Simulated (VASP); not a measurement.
# LiHPd (P4/mmm) in VASP: single point with PBEsol

Aim: the single point of LiHPd with PBEsol.

All numbers are computed with VASP 6.6.1; they aren't measurements. Logs are shortened: lines on timing, memory, paths and dates and some standing lists are left out, and cuts for length are marked.

**1. The cell of the first run**

It takes space group P4/mmm (No. 123, tetragonal). The conventional cell has a = 2.779 Å, b = 2.779 Å, c = 3.904 Å, α = 90.00°, β = 90.00°, γ = 90.00°. Within 2.6 Å of Li (site symmetry 4/mmm) lie 2 H at 1.95 Å. H (site symmetry 4/mmm) has 2 Li at 1.95 Å and 4 Pd at 1.97 Å within 2.6 Å. Pd (site symmetry 4/mmm) has 4 H at 1.97 Å within 2.6 Å.

**2. Single point, PBEsol**

Contents of INCAR:

```
SYSTEM = LiHPd
PREC = Accurate
ENCUT = 520
EDIFF = 1E-6
ISMEAR = -1
SIGMA = 0.1
LREAL = .FALSE.
LASPH = .TRUE.
NELM = 60
ALGO = Normal
ISIF = 2
LWAVE = .FALSE.
LCHARG = .TRUE.
GGA = PS
LELF = .TRUE.
LVHAR = .TRUE.
NBANDS = 14
```

Contents of KPOINTS:

```
Automatic mesh
0
G
  9 9 7
  0 0 0
```

Contents of POSCAR:

```
LiHPd
1.0
    2.7794670000      0.0000000000      0.0000000000
    0.0000000000      2.7794670000      0.0000000000
    0.0000000000      0.0000000000      3.9043150000
Li H Pd
1 1 1
Direct
    0.5000000000      0.5000000000      0.5000000000
    0.5000000000      0.5000000000      0.0000000000
    0.0000000000      0.0000000000      0.0000000000
```

Potentials or basis: VASP PAW PBE potentials, release 64 (Li_sv, H, Pd).

The run is started by

```console
cat potpaw_PBE.64/Li_sv/POTCAR potpaw_PBE.64/H/POTCAR potpaw_PBE.64/Pd/POTCAR > POTCAR
mpirun -np 1 vasp_std > vasp.out
```

OUTCAR:

```text
SYSTEM = LiHPd
   PREC = Accurate
   ENCUT = 520
   EDIFF = 1E-6
   ISMEAR = -1
   LREAL = .FALSE.
   LASPH = .TRUE.
   NELM = 60
   ISIF = 2
   GGA = PS

 ion  position               nearest neighbor table
   1  0.500  0.500  0.500-   3 2.77   3 2.77   3 2.77   3 2.77   3 2.77   3 2.77   3 2.77   3 2.77

   2  0.500  0.500  0.000-   3 1.97   3 1.97   3 1.97   3 1.97
   3  0.000  0.000  0.000-   2 1.97   2 1.97   2 1.97   2 1.97   1 2.77   1 2.77   1 2.77   1 2.77
                             1 2.77   1 2.77   1 2.77   1 2.77

  LATTYP: Found a simple tetragonal cell.
 ALAT       =     2.7794670000
 C/A-ratio  =     1.4046991743

  Lattice vectors:

 A1 = (   2.7794670000,   0.0000000000,   0.0000000000)
 A2 = (   0.0000000000,   2.7794670000,   0.0000000000)
 A3 = (   0.0000000000,   0.0000000000,   3.9043150000)

Analysis of symmetry for initial positions (statically):
=====================================================================
 Subroutine PRICEL returns:
 Original cell was already a primitive cell.

 Routine SETGRP: Setting up the symmetry group for a
 simple tetragonal supercell.

 Subroutine GETGRP returns: Found 16 space group operations
 (whereof 16 operations were pure point group operations)
 out of a pool of 16 trial point group operations.

The static configuration has the point symmetry D_4h.

Analysis of symmetry for dynamics (positions and initial velocities):
=====================================================================
 Subroutine PRICEL returns:
 Original cell was already a primitive cell.

 Routine SETGRP: Setting up the symmetry group for a
 simple tetragonal supercell.

 Subroutine GETGRP returns: Found 16 space group operations
 (whereof 16 operations were pure point group operations)
 out of a pool of 16 trial point group operations.

The dynamic configuration has the point symmetry D_4h.

 Subroutine INISYM returns: Found 16 space group operations
 (whereof 16 operations are pure point group operations),
 and found     1 'primitive' translations

----------------------------------------------------------------------------------------

                                     Primitive cell

  volume of cell :      30.1625

  direct lattice vectors                    reciprocal lattice vectors
     2.779467000  0.000000000  0.000000000     0.359781210  0.000000000  0.000000000
     0.000000000  2.779467000  0.000000000     0.000000000  0.359781210  0.000000000
     0.000000000  0.000000000  3.904315000     0.000000000  0.000000000  0.256126875

  length of vectors
     2.779467000  2.779467000  3.904315000     0.359781210  0.359781210  0.256126875

  position of ions in fractional coordinates (direct lattice)
     0.500000000  0.500000000  0.500000000
     0.500000000  0.500000000  0.000000000
     0.000000000  0.000000000  0.000000000

  ion indices of the primitive-cell ions
   primitive index   ion index
                 1           1
                 2           2
                 3           3

----------------------------------------------------------------------------------------

 KPOINTS: Automatic mesh

Automatic generation of k-mesh.
 Grid dimensions read from file:
 generate k-points for:    9    9    7

 Generating k-lattice:

  Cartesian coordinates                     Fractional coordinates (reciprocal lattice)
     0.039975690  0.000000000  0.000000000     0.111111111  0.000000000  0.000000000
     0.000000000  0.039975690  0.000000000     0.000000000  0.111111111  0.000000000
     0.000000000  0.000000000  0.036589554     0.000000000  0.000000000  0.142857143

  Length of vectors
     0.039975690  0.039975690  0.036589554

  Shift w.r.t. Gamma in fractional coordinates (k-lattice)
     0.000000000  0.000000000  0.000000000

 Subroutine IBZKPT returns following result:
 ===========================================

 Found     60 irreducible k-points:

 Following reciprocal coordinates:
            Coordinates               Weight
  0.000000  0.000000  0.000000      1.000000
  0.111111  0.000000  0.000000      4.000000
  0.222222  0.000000  0.000000      4.000000
  0.333333  0.000000  0.000000      4.000000
  0.444444  0.000000  0.000000      4.000000
  0.111111  0.111111  0.000000      4.000000
[... 16 lines left out ...]
  0.333333  0.111111  0.142857     16.000000
  0.444444  0.111111  0.142857     16.000000
 [... further k-points ...]
   k-points           NKPTS =     60   k-points in BZ     NKDIM =     60   number of bands    NBANDS=     14
   number of dos      NEDOS =    301   number of ions     NIONS =      3
   total plane-waves  NPLWV =  17280
   dimension x,y,z NGX =    24 NGY =   24 NGZ =   30
   dimension x,y,z NGXF=    48 NGYF=   48 NGZF=   60
   ions per type =               1   1   1
   NGX,Y,Z   is equivalent  to a cutoff of  14.35, 14.35, 12.77 a.u.
   NGXF,Y,Z  is equivalent  to a cutoff of  28.71, 28.71, 25.55 a.u.
 SYSTEM =  LiHPd
   PREC   = accura    normal or accurate (medium, high low for compatibility)
   ISTART =      0    job   : 0-new  1-cont  2-samecut
   ICHARG =      2    charge: 1-file 2-atom 10-const
   ISPIN  =      1    spin polarized calculation?
   LNONCOLLINEAR =      F non collinear calculations
   LSORBIT =      F    spin-orbit coupling
   LASPH  =      T    aspherical Exc in radial PAW
   ENCUT  =  520.0 eV  38.22 Ry    6.18 a.u.   5.17  5.17  7.26*2*pi/ulx,y,z
   NELM   =     60;   NELMIN=  2; NELMDL= -5     # of ELM steps
   EDIFF  = 0.1E-05   stopping-criterion for ELM
   LREAL  =      F    real-space projection
   EDIFFG = 0.1E-04   stopping-criterion for IOM
   NSW    =      0    number of steps for IOM
   IBRION =     -1    ionic relax: 0-MD 1-quasi-New 2-CG
   NFREE  =      0    steps in history (QN), initial steepest desc. (CG)
   ISIF   =      2    stress and relaxation
   ISYM   =      2    0-nonsym 1-usesym 2-fastsym
   POTIM  = 0.5000    time-step for ionic-motion
   TEBEG  =    0.0;   TEEND  =   0.0 temperature during run
   PSTRESS=    0.0 pullay stress
   NELECT =      14.0000    total number of electrons
   NUPDOWN=      -1.0000    fix difference up-down
   EMIN   =  10.00;   EMAX   =-10.00  energy-range for DOS
   EFERMI =   0.00;   METHOD = LEGACY
   ISMEAR =    -1;   SIGMA  =   0.10  broadening in eV -4-tet -1-fermi 0-gaus
   EFERMI_NEDOS =   21; number of points for ismear=-14 and -15
   IALGO  =     38    algorithm
   IMIX   =      4    mixing-type and parameters
     AMIX     =   0.40;   BMIX     =  1.00
     AMIX_MAG =   1.60;   BMIX_MAG =  1.00
  volume/ion in A,a.u.               =      10.05        67.85
  Fermi-wavevector in a.u.,A,eV,Ry     =   1.267540  2.395303 21.859892  1.606657
  Thomas-Fermi vector in A             =   2.400682
   LORBIT       =      0    0 simple, 1 ext, 2 COOP (PROOUT), +10 PAW based schemes
   GGA     = PS    functional components
   LHFCALC =     F    Hartree Fock is set to
   AEXX    =    0.0000 exact exchange contribution
   IVDW    =     0    specifies the selected vdW correction
   LEPSILON=     F    determine dielectric tensor
   LRPA    =     F    only Hartree local field effects (RPA)
 non-spin polarized calculation
  energy-cutoff  :      520.00
  volume of cell :       30.16
 maximum number of plane-waves:       824
 NGX is ok and might be reduce to    24
   NGX = 11   NGY = 11   NGZ = 15

 number of electron      14.0000009 magnetization

 Free energy of the ion-electron system (eV)
  ---------------------------------------------------
  ext. energy  EPLUGINS =         0.00000000
  ---------------------------------------------------
  free energy    TOTEN  =       -12.52629909 eV

  energy without entropy =      -12.51291232  energy(sigma->0) =      -12.51960571

 E-fermi :   6.2835     XC(G=0): -11.0075

 val. band max:        6.2832789914   @ k =   0.4444   0.0000   0.4286
 cond. band min:       6.4960503858   @ k =   0.1111   0.1111   0.2857
 fundamental gap:      0.2127713944
 Fermi energy:         6.2834788254

 k-point     1 :       0.0000    0.0000    0.0000
  band No.  band energies     occupation
      1     -38.9359      2.00000
      2      -3.0642      2.00000
      3       1.3508      2.00000
      4       1.9484      2.00000
      5       4.2266      2.00000
      6       4.2266      2.00000
      7       4.6139      2.00000
      8       7.6417      0.00000
      9      11.7746      0.00000
     10      16.4507      0.00000
     11      16.4507      0.00000
     12      20.8544      0.00000
     13      21.4697      0.00000
     14      25.0462      0.00000

 k-point     2 :       0.1111    0.0000    0.0000
  band No.  band energies     occupation
      1     -38.9335      2.00000
      2      -2.7945      2.00000
      3       1.4883      2.00000
      4       2.0212      2.00000
      5       3.8204      2.00000
      6       4.2484      2.00000
      7       4.4252      2.00000
      8       8.2391      0.00000
      9      11.2725      0.00000
     10      15.3672      0.00000
     11      16.8427      0.00000
     12      20.0449      0.00000
     13      23.1490      0.00000
     14      24.0013      0.00000

 k-point     3 :       0.2222    0.0000    0.0000
  band No.  band energies     occupation
      1     -38.9273      2.00000
      2      -2.0275      2.00000
      3       1.8128      2.00000
      4       2.2144      2.00000
      5       3.0779      2.00000
      6       3.9837      2.00000
      7       4.3041      2.00000
      8       9.5855      0.00000
      9       9.8538      0.00000
     10      14.1409      0.00000
     11      17.8999      0.00000
     12      18.5420      0.00000
     13      21.1173      0.00000
     14      24.8016      0.00000

 k-point     4 :       0.3333    0.0000    0.0000
  band No.  band energies     occupation
      1     -38.9205      2.00000
      2      -0.8872      2.00000
      3       2.0127      2.00000
      4       2.4475      2.00000
      5       2.4531      2.00000
      6       3.5321      2.00000
      7       4.3683      2.00000
      8       8.2842      0.00000
      9      11.2980      0.00000
     10      13.3473      0.00000
     11      17.5314      0.00000
     12      18.2719      0.00000
     13      19.3949      0.00000
     14      23.4586      0.00000

 k-point     5 :       0.4444    0.0000    0.0000
  band No.  band energies     occupation
      1     -38.9161      2.00000
      2       0.3981      2.00000
      3       1.6080      2.00000
      4       2.1113      2.00000
      5       2.6080      2.00000
      6       3.2603      2.00000
      7       4.4107      2.00000
      8       7.3988      0.00003
      9      12.8656      0.00000
     10      13.2613      0.00000
     11      15.7245      0.00000
[... 276 lines left out ...]
 k-point    22 :       0.2222    0.1111    0.1429
  band No.  band energies     occupation
      1     -38.9249      2.00000
      2      -1.8199      2.00000
      3       2.0022      2.00000
      4       2.3864      2.00000
      5       3.1232      2.00000
      6       3.7978      2.00000
      7       4.0034      2.00000
      8       8.5931      0.00000
      9      11.3385      0.00000
     10      13.9563      0.00000
     11      16.9545      0.00000
     12      18.7019      0.00000
     13      21.9525      0.00000
     14      22.9411      0.00000

 k-point    23 :       0.3333    0.1111    0.1429
  band No.  band energies     occupation
      1     -38.9182      2.00000
      2      -0.8423      2.00000
      3       2.1467      2.00000
      4       2.3688      2.00000
      5       2.7897      2.00000
      6       3.6516      2.00000
      7       4.0893      2.00000
      8       8.2957      0.00000
      9      11.3211      0.00000
     10      13.4978      0.00000
     11      16.3617      0.00000
     12      18.5981      0.00000
     13      20.8460      0.00000
     14      22.1406      0.00000

 k-point    24 :       0.4444    0.1111    0.1429
  band No.  band energies     occupation
      1     -38.9139      2.00000
      2       0.0612      2.00000
      3       1.8133      2.00000
      4       2.1172      2.00000
      5       2.8782      2.00000
      6       3.9150      2.00000
      7       4.1523      2.00000
      8       7.4330      0.00002
      9      12.2905      0.00000
     10      13.0750      0.00000
     11      15.3906      0.00000
     12      19.0647      0.00000
     13      20.4409      0.00000
     14      21.4607      0.00000

 [... further k-points ...]
[... 5 lines left out ...]
  --------------------------------------------------------------------------------------
  -------------------------------------------------------------------------------------
  Total       -0.5481351     -0.5481351      0.0214693      0.0000000      0.0000000      0.0000000
  in kB      -29.1159066    -29.1159066      1.1404110      0.0000000      0.0000000      0.0000000
  external PRESSURE =     -19.0304674 kB  Pullay stress =       0.0000000 kB

 VOLUME and BASIS-vectors are now :
 -----------------------------------------------------------------------------
  energy-cutoff  :      520.00
  volume of cell :       30.16
      direct lattice vectors                 reciprocal lattice vectors
     2.779467000  0.000000000  0.000000000     0.359781210  0.000000000  0.000000000
     0.000000000  2.779467000  0.000000000     0.000000000  0.359781210  0.000000000
     0.000000000  0.000000000  3.904315000     0.000000000  0.000000000  0.256126875

 POSITION                                       TOTAL-FORCE (eV/Angst)
 -----------------------------------------------------------------------------------
      1.38973      1.38973      1.95216         0.000000      0.000000      0.000000
      1.38973      1.38973      0.00000         0.000000      0.000000      0.000000
      0.00000      0.00000      0.00000         0.000000      0.000000      0.000000
 -----------------------------------------------------------------------------------
    total drift:                                0.000000      0.000000      0.000000

  FREE ENERGIE OF THE ION-ELECTRON SYSTEM (eV)
  ---------------------------------------------------
  free  energy   TOTEN  =       -12.5262990922 eV

  energy  without entropy=      -12.5129123249  energy(sigma->0) =      -12.51960571
```

Run time: 32 s. Hardware: 1 thread of Intel Xeon 8259CL, shared host; peak memory 0.16 GiB.

Results:

| Quantity | Value |
| --- | --- |
| Free energy | -12.5263 eV |
| Band gap on the k mesh | zero (bands 7 and 8 overlap by 4.08 eV) |

Levels at points of the mesh, in eV from the Fermi level:
```
           k point  band 4  band 5  band 6  band 7  band 8  band 9  band 10  band 11
(0.00, 0.00, 0.00)   -4.34   -2.06   -2.06   -1.67    1.36    5.49    10.17    10.17
```

Caveat: the cutoff is under 1.25 times the usual one of these potentials, so pressure, stress and relaxed cells hold a basis-set (Pulay) error; the PAW data sets were made with another functional, which shifts forces and pressure a little.
